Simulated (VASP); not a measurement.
# PbO2 (Plattnerite): accuracy against cost in the speed settings and PAW data sets

Aim: find what the speed settings and PAW data sets change for PbO2 (Plattnerite), and what they cost. The series runs use PBE. The speed settings tried: KPAR = 1, NCORE = 1; KPAR = 1, NCORE = 2; KPAR = 1, NCORE = 8; KPAR = 2, NCORE = 1; KPAR = 2, NCORE = 4; KPAR = 8, NCORE = 1; LREAL = Auto; NSIM = 1; NSIM = 8; ALGO = Fast; ISYM = 0; PREC = Normal; LPLANE = .FALSE.. The PAW data sets tried: minimal 64: Pb O; recommended 64: Pb_d O; recommended 54: Pb_d O; gw 64: Pb_d_GW O_GW; hard 64: Pb_d O_h; soft 64: Pb_d O_s. The start is a cell from a database of measured crystal structures.

Main program and level: VASP 6.6.1; PBE; plane waves and PAW (Pb_d, O), in the first sound run; inputs show where later runs differ.

This is a report of a sequence of runs, with most program output left out.

## Step 1: Starting point

The structure is tetragonal, space group P4_2/mnm (No. 136). Conventional cell: a = 4.958 Å, b = 4.958 Å, c = 3.388 Å, α = 90.00°, β = 90.00°, γ = 90.00°. Pb has 6 O at 2.15 to 2.17 Å nearest. Nearest to O lie 3 Pb at 2.15 to 2.17 Å. Farther neighbours and most contacts between anions are not listed.

As a file:

```cif
data_structure
_symmetry_space_group_name_H-M 'P4_2/mnm'
_symmetry_Int_Tables_number 136
_cell_length_a 4.9577
_cell_length_b 4.9577
_cell_length_c 3.3879
_cell_angle_alpha 90.000
_cell_angle_beta 90.000
_cell_angle_gamma 90.000
_cell_volume 83.27
loop_
_atom_site_label
_atom_site_type_symbol
_atom_site_symmetry_multiplicity
_atom_site_Wyckoff_symbol
_atom_site_fract_x
_atom_site_fract_y
_atom_site_fract_z
_atom_site_occupancy
Pb1 Pb 2 a 0.00000 0.00000 0.00000 1
O1 O 4 f 0.30720 0.30720 0.00000 1
```

## Step 2: Speed settings: KPAR = 1, NCORE = 1

KPAR splits the ranks over k-points and NCORE shares a band among ranks; these and NSIM or LPLANE change the time, not the physics, while LREAL, PREC, ALGO and ISYM can move both. PBE, the usual starting point, adds the gradient of the density.

INCAR reads:

```
SYSTEM = PbO2
PREC = Accurate
ENCUT = 520
EDIFF = 1E-06
NELM = 100
ISMEAR = -1
SIGMA = 0.05
LREAL = .FALSE.
ALGO = Normal
GGA = PE
NBANDS = 32
LORBIT = 11
LWAVE = .FALSE.
LCHARG = .FALSE.
KPAR = 1
NCORE = 1
ISIF = 2
```

POSCAR reads:

```
PbO2
1.0
    4.9577000000      0.0000000000      0.0000000000
    0.0000000000      4.9577000000      0.0000000000
    0.0000000000      0.0000000000      3.3879000000
Pb O
2 4
Direct
    0.0000000000      0.0000000000      0.0000000000
    0.5000000000      0.5000000000      0.5000000000
    0.3072000000      0.3072000000      0.0000000000
    0.1928000000      0.8072000000      0.5000000000
    0.6928000000      0.6928000000      0.0000000000
    0.8072000000      0.1928000000      0.5000000000
```

KPOINTS reads:

```
Automatic mesh
0
Gamma
5 5 7
0 0 0
```

The projector-augmented-wave data sets are Pb_d and O (PBE family, release 64).

Launch:

```sh
$ mpirun -np 8 vasp_std
```

The job ended after 15 s (8 MPI ranks of AMD EPYC 7R43, shared host; peak memory 0.75 GiB).

The gap is read on the k-mesh alone, so it is an upper bound where the band edges lie off the mesh. Spin-orbit coupling is off here; with elements this heavy it splits and shifts levels by tenths of an eV or more.

Numbers from this step:

```yaml
scf_cycles: 14
electrons: 52
bands: 32
irreducible_k_points: 24
symmetry_operations: 16
free_energy_toten: -31.70 eV
energy_at_zero_smearing: -31.70 eV
fermi_energy: 4.512 eV
pressure: 9.211 GPa
metallic: no
valence_top_at_k: 0, 0, 0.1429
conduction_bottom_at_k: 0, 0, 0
least_direct_gap_at_k: 0.2, 0, 0
gap_on_the_k_mesh: 0.1350 eV
least_direct_gap_on_the_k_mesh: 0.4209 eV
```

The series starts at -5.2838 eV an atom and 9.21 GPa, after 14 cycles in 15 s.

## Step 3: Speed settings: KPAR = 1, NCORE = 2

INCAR, as its differences from that of step 2:

```diff
@@ -15,3 +15,3 @@
 KPAR = 1
-NCORE = 1
+NCORE = 2
 ISIF = 2
```

POSCAR is that of step 2.

KPOINTS is that of step 2.

Launch:

```sh
$ mpirun -np 8 vasp_std
```

The job ended after 12 s (8 MPI ranks; peak memory 0.75 GiB; 71 s of CPU time).

Against the first of the series the energy stays within 0.01 meV an atom and the pressure within 0.01 GPa, after 14 cycles in 12 s.

## Step 4: Speed settings: KPAR = 1, NCORE = 8

INCAR, as its differences from that of step 3:

```diff
@@ -15,3 +15,3 @@
 KPAR = 1
-NCORE = 2
+NCORE = 8
 ISIF = 2
```

POSCAR is that of step 3.

KPOINTS is that of step 3.

Launch:

```sh
$ mpirun -np 8 vasp_std
```

Wall time 13 s (8 MPI ranks); peak memory 0.68 GiB; 81 s of CPU time.

Against the first of the series the energy stays within 0.01 meV an atom and the pressure within 0.01 GPa, after 14 cycles in 13 s.

## Step 5: Speed settings: KPAR = 2, NCORE = 1

INCAR, as its differences from that of step 4:

```diff
@@ -14,4 +14,4 @@
 LCHARG = .FALSE.
-KPAR = 1
-NCORE = 8
+KPAR = 2
+NCORE = 1
 ISIF = 2
```

POSCAR is that of step 4.

KPOINTS is that of step 4.

Launch:

```sh
$ mpirun -np 8 vasp_std
```

Run time: 15 s. Hardware: 8 MPI ranks; peak memory 0.99 GiB; 89 s of CPU time.

Against the first of the series the energy stays within 0.01 meV an atom and the pressure within 0.01 GPa, after 14 cycles in 15 s.

## Step 6: Speed settings: KPAR = 2, NCORE = 4

INCAR, as its differences from that of step 5:

```diff
@@ -15,3 +15,3 @@
 KPAR = 2
-NCORE = 1
+NCORE = 4
 ISIF = 2
```

POSCAR is that of step 5.

KPOINTS is that of step 5.

Launch:

```sh
$ mpirun -np 8 vasp_std
```

The job ended after 12 s (8 MPI ranks; peak memory 0.86 GiB; 74 s of CPU time).

Against the first of the series the energy stays within 0.01 meV an atom and the pressure within 0.01 GPa, after 14 cycles in 12 s.

## Step 7: Speed settings: KPAR = 8, NCORE = 1

INCAR, as its differences from that of step 6:

```diff
@@ -14,4 +14,4 @@
 LCHARG = .FALSE.
-KPAR = 2
-NCORE = 4
+KPAR = 8
+NCORE = 1
 ISIF = 2
```

POSCAR is that of step 6.

KPOINTS is that of step 6.

Launch:

```sh
$ mpirun -np 8 vasp_std
```

The job ended after 16 s (8 MPI ranks; peak memory 1.6 GiB; 96 s of CPU time).

Against the first of the series the energy stays within 0.01 meV an atom and the pressure within 0.01 GPa, after 14 cycles in 16 s.

## Step 8: Speed settings: LREAL = Auto

INCAR, as its differences from that of step 7:

```diff
@@ -7,3 +7,3 @@
 SIGMA = 0.05
-LREAL = .FALSE.
+LREAL = Auto
 ALGO = Normal
@@ -15,3 +15,2 @@
 KPAR = 8
-NCORE = 1
 ISIF = 2
```

POSCAR is that of step 7.

KPOINTS is that of step 7.

Launch:

```sh
$ mpirun -np 8 vasp_std
```

Wall time 22 s (8 MPI ranks); peak memory 1.5 GiB; 2.3 min of CPU time.

Against the first of the series the energy stays within 0.01 meV an atom; the pressure moves by -0.01 GPa, after 14 cycles in 22 s.

## Step 9: Speed settings: NSIM = 1

INCAR, as its differences from that of step 8:

```diff
@@ -7,3 +7,3 @@
 SIGMA = 0.05
-LREAL = Auto
+LREAL = .FALSE.
 ALGO = Normal
@@ -16 +16,2 @@
 ISIF = 2
+NSIM = 1
```

POSCAR is that of step 8.

KPOINTS is that of step 8.

Launch:

```sh
$ mpirun -np 8 vasp_std
```

Run time: 15 s. Hardware: 8 MPI ranks; peak memory 1.6 GiB; 92 s of CPU time.

Against the first of the series the energy stays within 0.01 meV an atom; the pressure moves by +0.01 GPa, after 14 cycles in 15 s.

## Step 10: Speed settings: NSIM = 8

INCAR, as its differences from that of step 9:

```diff
@@ -16,2 +16,2 @@
 ISIF = 2
-NSIM = 1
+NSIM = 8
```

POSCAR is that of step 9.

KPOINTS is that of step 9.

Launch:

```sh
$ mpirun -np 8 vasp_std
```

The job ended after 18 s (8 MPI ranks; peak memory 1.8 GiB; 1.8 min of CPU time).

Against the first of the series the energy stays within 0.01 meV an atom; the pressure moves by -0.02 GPa, after 13 cycles in 18 s.

## Step 11: Speed settings: ALGO = Fast

INCAR, as its differences from that of step 10:

```diff
@@ -8,3 +8,3 @@
 LREAL = .FALSE.
-ALGO = Normal
+ALGO = Fast
 GGA = PE
@@ -16,2 +16 @@
 ISIF = 2
-NSIM = 8
```

POSCAR is that of step 10.

KPOINTS is that of step 10.

Launch:

```sh
$ mpirun -np 8 vasp_std
```

Wall time 20 s (8 MPI ranks); peak memory 1.6 GiB.

Against the first of the series the energy stays within 0.01 meV an atom; the pressure moves by -0.02 GPa, after 16 cycles in 20 s.

## Step 12: Speed settings: ISYM = 0

INCAR, as its differences from that of step 11:

```diff
@@ -8,3 +8,3 @@
 LREAL = .FALSE.
-ALGO = Fast
+ALGO = Normal
 GGA = PE
@@ -16 +16,2 @@
 ISIF = 2
+ISYM = 0
```

POSCAR is that of step 11.

KPOINTS is that of step 11.

Launch:

```sh
$ mpirun -np 8 vasp_std
```

The job ended after 45 s (8 MPI ranks; peak memory 2.4 GiB; 4.7 min of CPU time).

Against the first of the series the energy stays within 0.01 meV an atom; the pressure moves by -0.01 GPa, after 14 cycles in 45 s.

## Step 13: Speed settings: PREC = Normal

INCAR, as its differences from that of step 12:

```diff
@@ -1,3 +1,3 @@
 SYSTEM = PbO2
-PREC = Accurate
+PREC = Normal
 ENCUT = 520
@@ -16,2 +16 @@
 ISIF = 2
-ISYM = 0
```

POSCAR is that of step 12.

KPOINTS is that of step 12.

Launch:

```sh
$ mpirun -np 8 vasp_std
```

Elapsed: 10 s, on 8 MPI ranks; peak memory 1.2 GiB; 59 s of CPU time.

Against the first of the series the energy moves by -0.04 meV an atom while the pressure stays within 0.01 GPa, after 14 cycles in 10 s.

## Step 14: Speed settings: LPLANE off

INCAR, as its differences from that of step 13:

```diff
@@ -1,3 +1,3 @@
 SYSTEM = PbO2
-PREC = Normal
+PREC = Accurate
 ENCUT = 520
@@ -16 +16,2 @@
 ISIF = 2
+LPLANE = .FALSE.
```

POSCAR is that of step 13.

KPOINTS is that of step 13.

Launch:

```sh
$ mpirun -np 8 vasp_std
```

The job ended after 23 s (8 MPI ranks; peak memory 1.5 GiB; 2.4 min of CPU time).

Against the first of the series the energy stays within 0.01 meV an atom and the pressure within 0.01 GPa, after 14 cycles in 23 s.

## Step 15: The speed settings series as a table

This step: convergence of PBE results with the speed; plane waves and PAW (VASP 6.6.1).

Derived from the runs above.

Differences are taken from the run with PREC = Normal. Results of the series, by row:

```
            setting     status  energy less the reference (meV/atom)  pressure (GPa)  largest force difference (meV/Å)  gap (eV)  SCF cycles  wall time (s)
KPAR = 1, NCORE = 1  converged                                0.0439           9.211                              0.51     0.135          14           15.2
KPAR = 1, NCORE = 2  converged                                0.0439           9.211                              0.51     0.135          14           11.8
KPAR = 1, NCORE = 8  converged                                0.0439           9.211                              0.51     0.135          14           13.2
KPAR = 2, NCORE = 1  converged                                0.0439           9.211                              0.51     0.135          14           14.6
KPAR = 2, NCORE = 4  converged                                0.0439           9.211                              0.51     0.135          14           12.2
KPAR = 8, NCORE = 1  converged                                0.0439           9.211                              0.51     0.135          14           15.8
       LREAL = Auto  converged                               0.04421           9.205                             2.561     0.135          14             22
           NSIM = 1  converged                                0.0439           9.222                              0.47     0.135          14           14.6
           NSIM = 8  converged                               0.04378           9.191                             0.536     0.135          13           17.8
        ALGO = Fast  converged                               0.04385           9.195                             0.516     0.135          16           19.6
           ISYM = 0  converged                               0.04393           9.202                             0.559     0.135          14             45
      PREC = Normal  converged                                     0           9.216                                 0     0.135          14             10
   LPLANE = .FALSE.  converged                                0.0439           9.211                              0.51     0.135          14             23
```

## Step 16: PAW data sets: minimal 64: Pb O

This step: PBE; plane waves and PAW (Pb, O) (VASP 6.6.1).

Data sets differ in which electrons are valence and how hard the partial waves are.

INCAR, as its differences from that of step 14:

```diff
@@ -10,3 +10,3 @@
 GGA = PE
-NBANDS = 32
+NBANDS = 22
 LORBIT = 11
@@ -16,2 +16 @@
 ISIF = 2
-LPLANE = .FALSE.
```

POSCAR is that of step 14.

KPOINTS is that of step 14.

The projector-augmented-wave data sets are Pb and O (PBE family, release 64).

Launch:

```sh
$ mpirun -np 8 vasp_std
```

Run time: 18 s. Hardware: 8 MPI ranks; peak memory 1.6 GiB.

The data set Pb keeps the semicore shell frozen, which is cheaper and a little less accurate.

This step gave:

- SCF cycles: 13
- electrons: 32
- bands: 22
- free energy (TOTEN): -31.92 eV
- energy at zero smearing: -31.92 eV
- Fermi energy: 2.938 eV
- pressure: 11.21 GPa
- gap on the k-mesh: 0.1357 eV
- least direct gap on the k-mesh: 0.3947 eV

The series starts at -5.3206 eV an atom and 11.21 GPa, after 13 cycles in 18 s.

## Step 17: PAW data sets: recommended 64: Pb d O

This step: PBE; plane waves and PAW (Pb_d, O) (VASP 6.6.1).

INCAR, as its differences from that of step 16:

```diff
@@ -10,3 +10,3 @@
 GGA = PE
-NBANDS = 22
+NBANDS = 32
 LORBIT = 11
```

POSCAR is that of step 16.

KPOINTS is that of step 16.

Potentials, in the order of the species: Pb_d and O (PBE family, release 64).

Launch:

```sh
$ mpirun -np 8 vasp_std
```

The job ended after 22 s (8 MPI ranks; peak memory 1.6 GiB).

With 52 valence electrons the pressure is 9.21 GPa, -2.00 GPa from the first of the series, after 14 cycles in 22 s.

## Step 18: PAW data sets: recommended 54: Pb d O

INCAR is that of step 17.

POSCAR is that of step 17.

KPOINTS is that of step 17.

The projector-augmented-wave data sets are Pb_d and O (PBE family, release 54).

Launch:

```sh
$ mpirun -np 8 vasp_std
```

Wall time 17 s (8 MPI ranks); peak memory 1.7 GiB.

With 52 valence electrons the pressure is 9.21 GPa, -2.00 GPa from the first of the series, after 14 cycles in 17 s.

## Step 19: PAW data sets: GW 64: Pb d GW O GW

This step: PBE; plane waves and PAW (Pb_d_GW, O_GW) (VASP 6.6.1).

INCAR, as its differences from that of step 18:

```diff
@@ -2,3 +2,3 @@
 PREC = Accurate
-ENCUT = 520
+ENCUT = 540
 EDIFF = 1E-06
@@ -10,3 +10,3 @@
 GGA = PE
-NBANDS = 32
+NBANDS = 34
 LORBIT = 11
```

POSCAR is that of step 18.

KPOINTS is that of step 18.

PAW data sets: Pb_d_GW and O_GW (PBE family, release 64).

Launch:

```sh
$ mpirun -np 8 vasp_std
```

The job ended after 24 s (8 MPI ranks; peak memory 1.8 GiB).

With 56 valence electrons the pressure is 9.19 GPa, -2.02 GPa from the first of the series, after 13 cycles in 24 s.

## Step 20: PAW data sets: hard 64: Pb d O h

This step: PBE; plane waves and PAW (Pb_d, O_h) (VASP 6.6.1).

INCAR, as its differences from that of step 19:

```diff
@@ -2,3 +2,3 @@
 PREC = Accurate
-ENCUT = 540
+ENCUT = 1000
 EDIFF = 1E-06
@@ -10,3 +10,3 @@
 GGA = PE
-NBANDS = 34
+NBANDS = 32
 LORBIT = 11
```

POSCAR is that of step 19.

KPOINTS is that of step 19.

PAW data sets: Pb_d and O_h (PBE family, release 64).

Launch:

```sh
$ mpirun -np 8 vasp_std
```

The job ended after 39 s (8 MPI ranks; peak memory 2.9 GiB; 4 min of CPU time).

With 52 valence electrons the pressure is 9.31 GPa, -1.89 GPa from the first of the series, after 13 cycles in 39 s.

## Step 21: PAW data sets: soft 64: Pb d O s

This step: PBE; plane waves and PAW (Pb_d, O_s) (VASP 6.6.1).

INCAR, as its differences from that of step 20:

```diff
@@ -2,3 +2,3 @@
 PREC = Accurate
-ENCUT = 1000
+ENCUT = 400
 EDIFF = 1E-06
```

POSCAR is that of step 20.

KPOINTS is that of step 20.

PAW data sets: Pb_d and O_s (PBE family, release 64).

Launch:

```sh
$ mpirun -np 8 vasp_std
```

Run time: 10 s. Hardware: 8 MPI ranks; peak memory 1.3 GiB; 62 s of CPU time.

With 52 valence electrons the pressure is 9.13 GPa, -2.07 GPa from the first of the series, after 15 cycles in 10 s.

## Step 22: The PAW data sets series as a table

This step: convergence of PBE results with the datasets; plane waves and PAW (VASP 6.6.1).

No new run; the numbers come from the runs before.

Differences are taken from the run with recommended 64: Pb_d O. Results of the series, by row:

```
                       setting     status  pressure (GPa)  largest force difference (meV/Å)  gap (eV)  SCF cycles  wall time (s)
      minimal 64: Pb O, 520 eV  converged           11.21                             6.703    0.1357          13           17.8
recommended 64: Pb_d O, 520 eV  converged           9.211                                 0     0.135          14             22
recommended 54: Pb_d O, 520 eV  converged           9.211                                 0     0.135          14           17.4
   gw 64: Pb_d_GW O_GW, 540 eV  converged            9.19                             0.675    0.1353          13             24
    hard 64: Pb_d O_h, 1000 eV  converged           9.314                             1.857    0.1348          13             39
     soft 64: Pb_d O_s, 400 eV  converged           9.133                             3.889    0.1351          15           10.4
```

## Step 23: What came out

| Property | Result |
| --- | --- |
| fastest of the speed settings | PREC = Normal (10 s) |
| slowest of the speed settings | ISYM = 0 (45 s) |
| spread of the pressure over the speed settings | 0.0308 GPa |
| spread of the energy over the speed settings | 0.0442 meV/atom |
| spread of the pressure over the PAW data sets | 2.07 GPa |

All speed settings that converged agree within 0.05 meV an atom. No setting beats the 10 s of PREC = Normal by a fifth or more; the slowest converged run is ISYM = 0, at 45 s. On a shared host such times are rough. The choice of data set moves the pressure between 9.13 GPa (soft 64: Pb_d O_s) and 11.21 GPa (minimal 64: Pb O); the cutoffs differ too (1000, 400, 520 and 540 eV). Data sets differ in their zero of energy, so energies are not compared.

[Lines on the potential files, build, host, timing and source positions are cut from VASP's logs without a mark.]

[Logs are printed without paths, hosts, clocks, repeated set-up lines and the standing remarks that a program may print on its own settings, such as how far it seeks lower states.]

[Hosts, paths, dates, database ids (printed as entryN), source tags and the programs' standing remarks are cut or masked in the printed files.]

[A measured line is paired with the nearest computed mode of its activity, which favours agreement.]

[In band tables of VASP the shares of atoms and orbitals are scaled to a sum of 1 inside the atoms' spheres.]
